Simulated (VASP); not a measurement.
# Bi2Se3 (R-3m) in VASP: phonons with PBEsol+D3(BJ)

Aim: the phonons of Bi2Se3 with PBEsol+D3(BJ).

All numbers are computed with VASP 6.6.1; they aren't measurements. Logs are shortened: lines on timing, memory, paths and dates and some standing lists are left out, and cuts for length are marked.

### Step 1. The cell of the first run

Symmetry: R-3m, No. 166, trigonal system. The conventional cell has a = 4.032 Å, b = 4.032 Å, c = 27.217 Å, α = 90.00°, β = 90.00°, γ = 120.00°. Se (site symmetry -3m) has 6 Bi at 2.99 Å and 12 Se at 4.03 to 4.18 Å within 4.2 Å. Within 3.7 Å of Se (site symmetry 3m) lie 3 Bi at 2.82 Å and 3 Se at 3.16 Å. Bi (site symmetry 3m) has 6 Se at 2.82 to 2.99 Å within 3.7 Å.

### Step 2. Phonons, PBEsol+D3(BJ) (25.55 Å³/atom, zone-centre modes at volume x 0.96)

INCAR

```
PREC     = Accurate       # precision mode
ENCUT    = 520            # plane-wave cutoff, eV
EDIFF    = 1E-8           # SCF threshold, eV
ISMEAR   = 0              # smearing method
SIGMA    = 0.1            # smearing width, eV
LREAL    = False          # projectors in reciprocal space
LASPH    = True           # aspherical terms in the spheres
NELM     = 60             # most SCF steps
ALGO     = Normal         # electronic algorithm
ISIF     = 2              # what is computed and relaxed
LWAVE    = False          # write WAVECAR
LCHARG   = False          # write CHGCAR
GGA      = PS             # functional
IVDW     = 12             # dispersion correction
NBANDS   = 32             # bands
IBRION   = 6              # ionic algorithm
NFREE    = 2            
POTIM    = 0.015          # step
NSW      = 1              # ionic steps
KPAR     = 4
```

KPOINTS

```
regular mesh
0
Gamma
  12 12 12
```

POSCAR

```
Bi2Se3
1.0
    2.0161437103      1.1640211139      9.0724552701
   -2.0161437103      1.1640211139      9.0724552701
    0.0000000000     -2.3280422278      9.0724552701
Se Bi
3 2
Direct
    1.0000000000      0.0000000000      0.0000000000
    0.2059430669      0.2059430669      0.2059430669
    0.7940569331      0.7940569331      0.7940569331
    0.4024538938      0.4024538938      0.4024538938
    0.5975461062      0.5975461062      0.5975461062
```

Potentials or basis: VASP PAW PBE potentials, release 64 (Se, Bi_d).

Started as:

```console
$ cat potpaw_PBE.64/Se/POTCAR potpaw_PBE.64/Bi_d/POTCAR > POTCAR
$ mpirun -np 4 vasp_std > vasp.out
```

OUTCAR:

```text
PREC = Accurate
   ENCUT = 520
   EDIFF = 1E-8
   ISMEAR = 0
   LREAL = False
   LASPH = True
   NELM = 60
   ISIF = 2
   GGA = PS
   IVDW = 12
   IBRION = 6
   NFREE = 2
   POTIM = 0.015
   NSW = 1
 IVDW          = 12

 ion  position               nearest neighbor table
   1  0.000  0.000  0.000-   5 2.99   5 2.99   4 2.99   4 2.99   5 2.99   4 2.99
   2  0.206  0.206  0.206-   5 2.82   5 2.82   5 2.82
   3  0.794  0.794  0.794-   4 2.82   4 2.82   4 2.82
   4  0.402  0.402  0.402-   3 2.82   3 2.82   3 2.82   1 2.99   1 2.99   1 2.99
   5  0.598  0.598  0.598-   2 2.82   2 2.82   2 2.82   1 2.99   1 2.99   1 2.99

  LATTYP: Found a trigonal (rhomboedric) cell.
 ALAT       =     9.3663880574
 COS(alpha) =     0.9073322385

  Lattice vectors:

 A1 = (   2.0161437103,   1.1640211139,   9.0724552701)
 A2 = (  -2.0161437103,   1.1640211139,   9.0724552701)
 A3 = (   0.0000000000,  -2.3280422278,   9.0724552701)

Analysis of symmetry for initial positions (statically):
=====================================================================
 Subroutine PRICEL returns:
 Original cell was already a primitive cell.

 Routine SETGRP: Setting up the symmetry group for a
 trigonal (rhombohedral) supercell.

 Subroutine GETGRP returns: Found 12 space group operations
 (whereof 12 operations were pure point group operations)
 out of a pool of 12 trial point group operations.

The static configuration has the point symmetry D_3d.

Analysis of symmetry for dynamics (positions and initial velocities):
=====================================================================
 Subroutine PRICEL returns:
 Original cell was already a primitive cell.

 Routine SETGRP: Setting up the symmetry group for a
 trigonal (rhombohedral) supercell.

 Subroutine GETGRP returns: Found 12 space group operations
 (whereof 12 operations were pure point group operations)
 out of a pool of 12 trial point group operations.

The dynamic configuration has the point symmetry D_3d.

 Subroutine INISYM returns: Found 12 space group operations
 (whereof 12 operations are pure point group operations),
 and found     1 'primitive' translations

----------------------------------------------------------------------------------------

                                     Primitive cell

  volume of cell :     127.7493

  direct lattice vectors                    reciprocal lattice vectors
     2.016143710  1.164021114  9.072455270     0.247998194  0.143181824  0.036741248
    -2.016143710  1.164021114  9.072455270    -0.247998194  0.143181824  0.036741248
     0.000000000 -2.328042228  9.072455270     0.000000000 -0.286363649  0.036741248

  length of vectors
     9.366388057  9.366388057  9.366388057     0.288711030  0.288711030  0.288711030

  position of ions in fractional coordinates (direct lattice)
     0.000000000  0.000000000  0.000000000
     0.205943067  0.205943067  0.205943067
     0.794056933  0.794056933  0.794056933
     0.402453894  0.402453894  0.402453894
     0.597546106  0.597546106  0.597546106

  ion indices of the primitive-cell ions
   primitive index   ion index
                 1           1
                 2           2
                 3           3
                 4           4
                 5           5

----------------------------------------------------------------------------------------

 KPOINTS: regular mesh

Automatic generation of k-mesh.
 Grid dimensions read from file:
 generate k-points for:   12   12   12

 Generating k-lattice:

  Cartesian coordinates                     Fractional coordinates (reciprocal lattice)
     0.020666516  0.011931819  0.003061771     0.083333333  0.000000000  0.000000000
    -0.020666516  0.011931819  0.003061771     0.000000000  0.083333333  0.000000000
     0.000000000 -0.023863637  0.003061771     0.000000000  0.000000000  0.083333333

  Length of vectors
     0.024059252  0.024059252  0.024059252

  Shift w.r.t. Gamma in fractional coordinates (k-lattice)
     0.000000000  0.000000000  0.000000000

 Subroutine IBZKPT returns following result:
 ===========================================

 Found    189 irreducible k-points:

 Following reciprocal coordinates:
            Coordinates               Weight
  0.000000  0.000000  0.000000      1.000000
  0.083333 -0.000000  0.000000      6.000000
  0.166667 -0.000000  0.000000      6.000000
  0.250000  0.000000  0.000000      6.000000
  0.333333 -0.000000 -0.000000      6.000000
  0.416667  0.000000  0.000000      6.000000
[... 16 lines left out ...]
  0.500000  0.166667  0.000000     12.000000
 -0.416667  0.166667 -0.000000     12.000000
 [... further k-points ...]
   k-points           NKPTS =    189   k-points in BZ     NKDIM =    189   number of bands    NBANDS=     32
   number of dos      NEDOS =    301   number of ions     NIONS =      5
   total plane-waves  NPLWV = 343000
   dimension x,y,z NGX =    70 NGY =   70 NGZ =   70
   dimension x,y,z NGXF=   140 NGYF=  140 NGZF=  140
   ions per type =               3   2
   NGX,Y,Z   is equivalent  to a cutoff of  12.42, 12.42, 12.42 a.u.
   NGXF,Y,Z  is equivalent  to a cutoff of  24.85, 24.85, 24.85 a.u.
 SYSTEM =  unknown system
   PREC   = accura    normal or accurate (medium, high low for compatibility)
   ISTART =      0    job   : 0-new  1-cont  2-samecut
   ICHARG =      2    charge: 1-file 2-atom 10-const
   ISPIN  =      1    spin polarized calculation?
   LNONCOLLINEAR =      F non collinear calculations
   LSORBIT =      F    spin-orbit coupling
   LASPH  =      T    aspherical Exc in radial PAW
   ENCUT  =  520.0 eV  38.22 Ry    6.18 a.u.  17.42 17.42 17.42*2*pi/ulx,y,z
   NELM   =     60;   NELMIN=  2; NELMDL= -5     # of ELM steps
   EDIFF  = 0.1E-07   stopping-criterion for ELM
   LREAL  =      F    real-space projection
   EDIFFG = 0.1E-06   stopping-criterion for IOM
   NSW    =     97    number of steps for IOM
   IBRION =      6    ionic relax: 0-MD 1-quasi-New 2-CG
   NFREE  =      2    steps in history (QN), initial steepest desc. (CG)
   ISIF   =      2    stress and relaxation
   ISYM   =      2    0-nonsym 1-usesym 2-fastsym
   POTIM  = 0.0150    time-step for ionic-motion
   TEBEG  =    0.0;   TEEND  =   0.0 temperature during run
   PSTRESS=    0.0 pullay stress
   NELECT =      48.0000    total number of electrons
   NUPDOWN=      -1.0000    fix difference up-down
   EMIN   =  10.00;   EMAX   =-10.00  energy-range for DOS
   EFERMI =   0.00;   METHOD = LEGACY
   ISMEAR =     0;   SIGMA  =   0.10  broadening in eV -4-tet -1-fermi 0-gaus
   EFERMI_NEDOS =   21; number of points for ismear=-14 and -15
   IALGO  =     38    algorithm
   IMIX   =      4    mixing-type and parameters
     AMIX     =   0.40;   BMIX     =  1.00
     AMIX_MAG =   1.60;   BMIX_MAG =  1.00
  volume/ion in A,a.u.               =      25.55       172.42
  Fermi-wavevector in a.u.,A,eV,Ry     =   1.181324  2.232379 18.987296  1.395527
  Thomas-Fermi vector in A             =   2.317600
   LORBIT       =      0    0 simple, 1 ext, 2 COOP (PROOUT), +10 PAW based schemes
   GGA     = PS    functional components
   LHFCALC =     F    Hartree Fock is set to
   AEXX    =    0.0000 exact exchange contribution
   IVDW    =    12    specifies the selected vdW correction
   LEPSILON=     F    determine dielectric tensor
   LRPA    =     F    only Hartree local field effects (RPA)
 finite differences with symmetry
 non-spin polarized calculation
 Gauss-broadening in eV      SIGMA  =   0.10
  energy-cutoff  :      520.00
  volume of cell :      127.75
 maximum number of plane-waves:      3467
 NGX is ok and might be reduce to    70
   NGX = 35   NGY = 35   NGZ = 35

--------------------------------------- Ionic step        1  -------------------------------------------

 number of electron      47.9999993 magnetization

 Free energy of the ion-electron system (eV)
  ---------------------------------------------------
  ext. energy  EPLUGINS =         0.00000000
  ---------------------------------------------------
  free energy    TOTEN  =       -21.87198577 eV

  energy without entropy =      -21.87192992  energy(sigma->0) =      -21.87195784

------------------------ aborting loop because EDIFF is reached ----------------------------------------

 Edisp (eV)   -2.08957

 E8    (eV) :    -1.4086
[... 114 lines left out ...]
  FREE ENERGIE OF THE ION-ELECTRON SYSTEM (eV)
  ---------------------------------------------------
  free  energy   TOTEN  =       -23.9611172016 eV

  energy  without entropy=      -23.9610613281  energy(sigma->0) =      -23.96108926

[... ionic steps 4 to 10 ...]

--------------------------------------- Ionic step       11  -------------------------------------------

 number of electron      47.9999993 magnetization

------------------------ aborting loop because EDIFF is reached ----------------------------------------
[... 81 lines left out ...]
--------------------------------------- Ionic step       13  -------------------------------------------

 number of electron      47.9999995 magnetization

 Free energy of the ion-electron system (eV)
  ---------------------------------------------------
  ext. energy  EPLUGINS =         0.00000000
  ---------------------------------------------------
  free energy    TOTEN  =       -21.87115882 eV

  energy without entropy =      -21.87110557  energy(sigma->0) =      -21.87113219

 E-fermi :   6.2986     XC(G=0): -10.2066

 val. band max:        6.2475199818   @ k =   0.0000   0.0000   0.0000
 cond. band min:       6.3494568560   @ k =   0.0000   0.0000   0.0000
 fundamental gap:      0.1019368742
 Fermi energy:         6.2985676175

 k-point     1 :       0.0000    0.0000    0.0000
  band No.  band energies     occupation
      1     -17.0025      2.00000
      2     -17.0025      2.00000
      3     -16.9887      2.00000
      4     -16.9887      2.00000
      5     -16.9858      2.00000
      6     -16.9720      2.00000
[... 829 lines left out ...]
     31      10.7909      0.00000
     32      11.6584      0.00000

 [... further k-points ...]

------------------------ aborting loop because EDIFF is reached ----------------------------------------

 Edisp (eV)   -2.08949

 E8    (eV) :    -1.4085
[... 28 lines left out ...]
  FREE ENERGIE OF THE ION-ELECTRON SYSTEM (eV)
  ---------------------------------------------------
  free  energy   TOTEN  =       -23.9606498950 eV

  energy  without entropy=      -23.9605966428  energy(sigma->0) =      -23.96062327

 INTERNAL STRAIN TENSORS FROM DISPLACED ATOMS
 ============================================

 INTERNAL STRAIN TENSOR FOR ION    1 for displacements in x,y,z  (eV/Angst):
          X           Y           Z          XY          YZ          ZX
  --------------------------------------------------------------------------------
  x     0.00000     0.00000     0.00000     0.00000     0.00000     0.00000
  y     0.00000     0.00000     0.00000     0.00000     0.00000     0.00000
  z     0.00000     0.00000     0.00000     0.00000     0.00000     0.00000

 INTERNAL STRAIN TENSOR FOR ION    5 for displacements in x,y,z  (eV/Angst):
          X           Y           Z          XY          YZ          ZX
  --------------------------------------------------------------------------------
  x    -0.00000     0.00000     0.00000     1.62604     0.00000    -2.99493
  y     1.62604    -1.62604     0.00000     0.00000    -2.99493     0.00000
  z    -3.28739    -3.28739    -2.24080     0.00000     0.00000     0.00000

 Eigenvectors and eigenvalues of the dynamical matrix
 ----------------------------------------------------

   1 f  =    5.708695 THz    35.868790 2PiTHz  190.421573 cm-1    23.609255 meV
             X         Y         Z           dx          dy          dz
      0.000000  0.000000  0.000000    -0.000000   -0.000000    0.000000
      0.000000  0.000000  5.605228     0.000000   -0.000000    0.599885
      0.000000  0.000000 21.612138    -0.000000    0.000000   -0.599885
      0.000000  0.000000 10.953735     0.000000    0.000000    0.374349
      0.000000  0.000000 16.263631    -0.000000    0.000000   -0.374349
[... 105 lines left out ...]
  15 f/i=    0.002918 THz     0.018332 2PiTHz    0.097322 cm-1     0.012066 meV
             X         Y         Z           dx          dy          dz
      0.000000  0.000000  0.000000    -0.000000    0.000000   -0.346828
      0.000000  0.000000  5.605228    -0.000000    0.000000   -0.347055
      0.000000  0.000000 21.612138    -0.000000    0.000000   -0.347055
      0.000000  0.000000 10.953735    -0.000000    0.000000   -0.565162
      0.000000  0.000000 16.263631    -0.000000    0.000000   -0.565162

 ELASTIC MODULI CONTR FROM IONIC RELAXATION (kBar)
 Direction    XX          YY          ZZ          XY          YZ          ZX
 --------------------------------------------------------------------------------
 XX        -208.6873    -59.7068   -189.9666      0.0000    133.7458     -0.0000
 YY         -59.7068   -208.6873   -189.9666     -0.0000   -133.7458      0.0000
 ZZ        -189.9666   -189.9666   -283.4989      0.0000      0.0000     -0.0000
 XY           0.0000     -0.0000      0.0000    -74.4903     -0.0000    133.7460
 YZ         133.7458   -133.7458      0.0000     -0.0000   -240.1773      0.0000
 ZX          -0.0000      0.0000     -0.0000    133.7460      0.0000   -240.1781
 --------------------------------------------------------------------------------
```

Run time: 2.4 h. Hardware: 4 MPI ranks of Intel Xeon 6975P-C (Granite Rapids), shared host; peak memory 4.4 GiB.

What came out:

```
Highest phonon frequency at Γ, LO-TO splitting left out : 190 cm⁻¹
Dispersion energy per atom                              : -0.418 eV
```

Phonon frequencies in cm⁻¹ (negative: imaginary):
```
              q point                                         frequencies
(0.000, 0.000, 0.000)  0 0 0 51 51 87 103 103 141 141 152 157 157 174 190
```

Caveat: the cell differs from its parent crystal (zone-centre modes at volume x 0.96); the cell stands under pressure or tension, which shifts response properties; the PAW data sets were made with another functional, which shifts forces and pressure a little; spin-orbit coupling is left out, which moves the levels of the heavy elements.
